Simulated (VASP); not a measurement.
# KMnF3 (Pm-3m) in VASP: further runs

The runs below take KMnF3 through single point, with PBE+U.

Program: VASP 6.6.1. These are calculated values, not measurements. Logs are shortened: lines on timing, memory, paths and dates and some standing lists are left out, and cuts for length are marked.

**1. Starting point**

Symmetry: Pm-3m, No. 221, cubic system. The conventional cell has a = 4.187 Å, b = 4.187 Å, c = 4.187 Å, α = 90.00°, β = 90.00°, γ = 90.00°. K (site symmetry m-3m) is surrounded by 12 F at 2.96 Å. Around Mn (site symmetry m-3m) lie 6 F at 2.09 Å. Around F (site symmetry 4/mmm) lie 2 Mn at 2.09 Å.

**2. Single point, PBE+U, collinear spin, typed start**

INCAR

```
SYSTEM = KMnF3
PREC = Accurate ; ENCUT = 520
EDIFF = 1E-7 ; ISMEAR = 0
SIGMA = 0.05 ; LREAL = .FALSE.
LASPH = .TRUE. ; NELM = 150
ALGO = Fast ; ISIF = 2
LWAVE = .FALSE. ; LCHARG = .FALSE.
ISPIN = 2 ; MAGMOM = 0 5 0 0 0
LORBIT = 11 ; LMAXMIX = 4
LDAU = .TRUE. ; LDAUTYPE = 1
LDAUL = -1 2 -1 ; LDAUU = 0 2 0
LDAUJ = 0 0.7 0 ; LDAUPRINT = 1
GGA = PE ; NBANDS = 34
```

KPOINTS

```
regular mesh
0
G
  5 5 5
  0 0 0
```

POSCAR

```
KMnF3
1.0
    4.1868998500      0.0000000000      0.0000000000
    0.0000000000      4.1868998500      0.0000000000
    0.0000000000      0.0000000000      4.1868998500
K Mn F
1 1 3
Direct
    0.5000000000      0.5000000000      0.5000000000
    0.0000000000      0.0000000000      0.0000000000
    0.5000000000      0.0000000000      0.0000000000
    0.0000000000      0.5000000000      0.0000000000
    0.0000000000      0.0000000000      0.5000000000
```

Potentials or basis: VASP PAW PBE potentials, release 64 (K_sv, Mn_pv, F).

Command:

```bash
cat potpaw_PBE.64/K_sv/POTCAR potpaw_PBE.64/Mn_pv/POTCAR potpaw_PBE.64/F/POTCAR > POTCAR
mpirun -np 1 vasp_std > vasp.out
```

OUTCAR:

```text
SYSTEM = KMnF3
   PREC = Accurate
   ENCUT = 520
   EDIFF = 1E-7
   ISMEAR = 0
   LREAL = .FALSE.
   LASPH = .TRUE.
   NELM = 150
   ISIF = 2
   ISPIN = 2
   LORBIT = 11
   GGA = PE

 ion  position               nearest neighbor table
   1  0.500  0.500  0.500-
   2  0.000  0.000  0.000-   3 2.09   4 2.09   5 2.09   5 2.09   4 2.09   3 2.09
   3  0.500  0.000  0.000-   2 2.09   2 2.09
   4  0.000  0.500  0.000-   2 2.09   2 2.09
   5  0.000  0.000  0.500-   2 2.09   2 2.09

  LATTYP: Found a simple cubic cell.
 ALAT       =     4.1868998500

  Lattice vectors:

 A1 = (   4.1868998500,   0.0000000000,   0.0000000000)
 A2 = (   0.0000000000,   4.1868998500,   0.0000000000)
 A3 = (   0.0000000000,   0.0000000000,   4.1868998500)

Analysis of symmetry for initial positions (statically):
=====================================================================
 Subroutine PRICEL returns:
 Original cell was already a primitive cell.

 Routine SETGRP: Setting up the symmetry group for a
 simple cubic supercell.

 Subroutine GETGRP returns: Found 48 space group operations
 (whereof 48 operations were pure point group operations)
 out of a pool of 48 trial point group operations.

The static configuration has the point symmetry O_h .

Analysis of symmetry for dynamics (positions and initial velocities):
=====================================================================
 Subroutine PRICEL returns:
 Original cell was already a primitive cell.

 Routine SETGRP: Setting up the symmetry group for a
 simple cubic supercell.

 Subroutine GETGRP returns: Found 48 space group operations
 (whereof 48 operations were pure point group operations)
 out of a pool of 48 trial point group operations.

The dynamic configuration has the point symmetry O_h .

Analysis of structural, dynamic, and magnetic symmetry:
=====================================================================
 Subroutine PRICEL returns:
 Original cell was already a primitive cell.

[... 171 lines left out ...]
  o =  0.9400  v =  0.0000  0.9919  0.0000 -0.1274  0.0000  0.0000  0.0000  0.0000  0.0000  0.0000      0.0000  0.0000  0.0000  0.0000  0.0000  0.0000  0.0000  0.0000  0.0000  0.0000
  o =  0.9803  v =  0.0000 -0.0000  0.9999  0.0000 -0.0106  0.0000  0.0000  0.0000  0.0000  0.0000      0.0000  0.0000  0.0000  0.0000  0.0000  0.0000  0.0000  0.0000  0.0000  0.0000
  o =  0.9803  v =  0.0000  0.0000 -0.0106 -0.0000 -0.9999  0.0000  0.0000  0.0000  0.0000  0.0000      0.0000  0.0000  0.0000  0.0000  0.0000  0.0000  0.0000  0.0000  0.0000  0.0000

 number of electron      42.9999947 magnetization       4.9999987

 Free energy of the ion-electron system (eV)
  ---------------------------------------------------
  ext. energy  EPLUGINS =         0.00000000
  ---------------------------------------------------
  free energy    TOTEN  =       -28.02192075 eV

  energy without entropy =      -28.02192075  energy(sigma->0) =      -28.02192075

 E-fermi :   2.8752     XC(G=0):  -9.4311

 val. band max:        2.5270872147   @ k =   0.4000   0.4000   0.0000
 cond. band min:       4.4410602791   @ k =   0.0000   0.0000   0.0000
 fundamental gap:      1.9139730644
 Fermi energy:         2.8751639034

 spin component 1

 k-point     1 :       0.0000    0.0000    0.0000
  band No.  band energies     occupation
      1     -47.1717      1.00000
      2     -47.1717      1.00000
      3     -47.1717      1.00000
      4     -27.5799      1.00000
      5     -21.5065      1.00000
      6     -21.0875      1.00000
[... 349 lines left out ...]
     32      12.4980      0.00000
     33      12.9476      0.00000
 Fermi energy:         2.8751639034

 spin component 2

 k-point     1 :       0.0000    0.0000    0.0000
  band No.  band energies     occupation
      1     -42.1948      1.00000
      2     -42.1948      1.00000
      3     -42.1948      1.00000
      4     -27.5797      1.00000
      5     -21.3625      1.00000
      6     -20.9364      1.00000
[... 349 lines left out ...]
     32      12.8819      0.00000
     33      13.1232      0.00000
 [bands above 33 left out]

------------------------ aborting loop because EDIFF is reached ----------------------------------------

  FORCE on cell =-STRESS in cart. coord.  units (eV):
  Direction    XX          YY          ZZ          XY          YZ          ZX
  --------------------------------------------------------------------------------------
  -------------------------------------------------------------------------------------
  Total        1.5853679      1.5853679      1.5853679     -0.0000000     -0.0000000      0.0000000
  in kB       34.6069180     34.6069180     34.6069180     -0.0000000     -0.0000000      0.0000000
  external PRESSURE =      34.6069180 kB  Pullay stress =       0.0000000 kB

 VOLUME and BASIS-vectors are now :
 -----------------------------------------------------------------------------
  energy-cutoff  :      520.00
  volume of cell :       73.40
      direct lattice vectors                 reciprocal lattice vectors
     4.186899850  0.000000000  0.000000000     0.238840201  0.000000000  0.000000000
     0.000000000  4.186899850  0.000000000     0.000000000  0.238840201  0.000000000
     0.000000000  0.000000000  4.186899850     0.000000000  0.000000000  0.238840201

 POSITION                                       TOTAL-FORCE (eV/Angst)
 -----------------------------------------------------------------------------------
      2.09345      2.09345      2.09345         0.000000      0.000000      0.000000
      0.00000      0.00000      0.00000         0.000000      0.000000      0.000000
      2.09345      0.00000      0.00000         0.000000      0.000000      0.000000
      0.00000      2.09345      0.00000         0.000000      0.000000      0.000000
      0.00000      0.00000      2.09345         0.000000      0.000000      0.000000
 -----------------------------------------------------------------------------------
    total drift:                                0.000000      0.000000     -0.000000

  FREE ENERGIE OF THE ION-ELECTRON SYSTEM (eV)
  ---------------------------------------------------
  free  energy   TOTEN  =       -28.0219207529 eV

  energy  without entropy=      -28.0219207529  energy(sigma->0) =      -28.02192075

 total charge

# of ion       s       p       d       tot
------------------------------------------
    1        1.952   5.584   0.019   7.555
    2        0.176   6.165   4.973  11.315
    3        1.733   4.369   0.000   6.102
    4        1.733   4.369   0.000   6.102
    5        1.733   4.369   0.000   6.102
--------------------------------------------------
tot          7.329  24.855   4.992  37.176

 magnetization (x)

# of ion       s       p       d       tot
------------------------------------------
    1       -0.000   0.000   0.000   0.000
    2        0.026   0.025   4.559   4.610
    3        0.006   0.054   0.000   0.060
    4        0.006   0.054   0.000   0.060
    5        0.006   0.054   0.000   0.060
--------------------------------------------------
tot          0.045   0.187   4.559   4.791
```

Wall time 74 s (1 thread of Intel Xeon Platinum 8259CL at 2.50GHz (Skylake/Cascade Lake), shared host); peak memory 0.22 GiB.

Results:

```yaml
Free_energy: -28.0219 eV
Pressure: 3.5 GPa
Band_gap_on_the_k_mesh: 1.91 eV, indirect (least direct gap 3.18 eV)
Net_moment: 5.00 μB per cell
Site_moments: K +0.00; Mn +4.61; F +0.06 μB
Valence_electrons_inside_the_program's_atomic_spheres: K 7.55; Mn 11.31; F 6.10
```

Eigenvalues of the final occupation matrices:
| site | spin | trace | eigenvalues |
| --- | --- | --- | --- |
| site 2 d | 1 | 4.78 | 0.94 0.94 0.94 0.98 0.98 |
| site 2 d | 2 | 0.21 | 0.02 0.02 0.02 0.08 0.08 |

Caveat: an odd mesh through Γ misses points on the zone boundary, where band edges often lie; a cell with one magnetic atom can't hold antiferromagnetic order, which such compounds often take.

**3. Single point, PBE+U, collinear spin, twin_end start**

INCAR

```
SYSTEM = KMnF3
PREC = Accurate
ENCUT = 520
EDIFF = 1E-6
ISMEAR = 0
SIGMA = 0.05
LREAL = .False.
LASPH = .True.
NELM = 150
ALGO = Normal
ISIF = 2
LWAVE = .False.
LCHARG = .False.
ISPIN = 2
MAGMOM = 0 4.6 0.08 0.08 0.08
LORBIT = 11
LMAXMIX = 4
LDAU = .True.
LDAUTYPE = 1
LDAUL = -1 2 -1
LDAUU = 0 2 0
LDAUJ = 0 0.7 0
LDAUPRINT = 1
GGA = PE
NBANDS = 34
```

KPOINTS

```
Automatic mesh
0
Gamma
  5 5 5
  0 0 0
```

POSCAR is that of step 2.

Potentials or basis: VASP PAW PBE potentials, release 64 (K_sv, Mn_pv, F).

Command:

```bash
cat potpaw_PBE.64/K_sv/POTCAR potpaw_PBE.64/Mn_pv/POTCAR potpaw_PBE.64/F/POTCAR > POTCAR
mpirun -np 1 vasp_std > vasp.out
```

It took 38 s on 1 thread of Intel Xeon Platinum 8259CL at 2.50GHz (Skylake/Cascade Lake), shared host; peak memory 0.21 GiB.

Results (log left out):

| Item | Value |
| --- | --- |
| Free energy | -28.0219 eV |
| Pressure | 3.5 GPa |
| Band gap on the k mesh | 1.91 eV, indirect (least direct gap 3.18 eV) |
| Net moment | 5.00 μB per cell |
| Site moments | K +0.00; Mn +4.61; F +0.06 μB |
| Valence electrons inside the program's atomic spheres | K 7.55; Mn 11.31; F 6.10 |

Levels at points of the mesh, in eV from the valence-band top:
Spin up:
```csv
k point,band 22,band 23,band 24,band 25,band 26,band 27
"(0.00, 0.00, 0.00)",-2.65,-2.06,-2.06,1.91,5.76,5.76
```
Spin down:
```tsv
k point	band 17	band 18	band 19	band 20	band 21	band 22
(0.00, 0.00, 0.00)	-4.46	-4.46	-4.46	2.48	2.71	2.71
```

Eigenvalues of the final occupation matrices:
```
    site  spin  trace               eigenvalues
site 2 d     1   4.78  0.94 0.94 0.94 0.98 0.98
site 2 d     2   0.21  0.02 0.02 0.02 0.08 0.08
```

Caveat: an odd mesh through Γ misses points on the zone boundary, where band edges often lie; a cell with one magnetic atom can't hold antiferromagnetic order, which such compounds often take. The state reached can hang on the start; a lower one may exist.
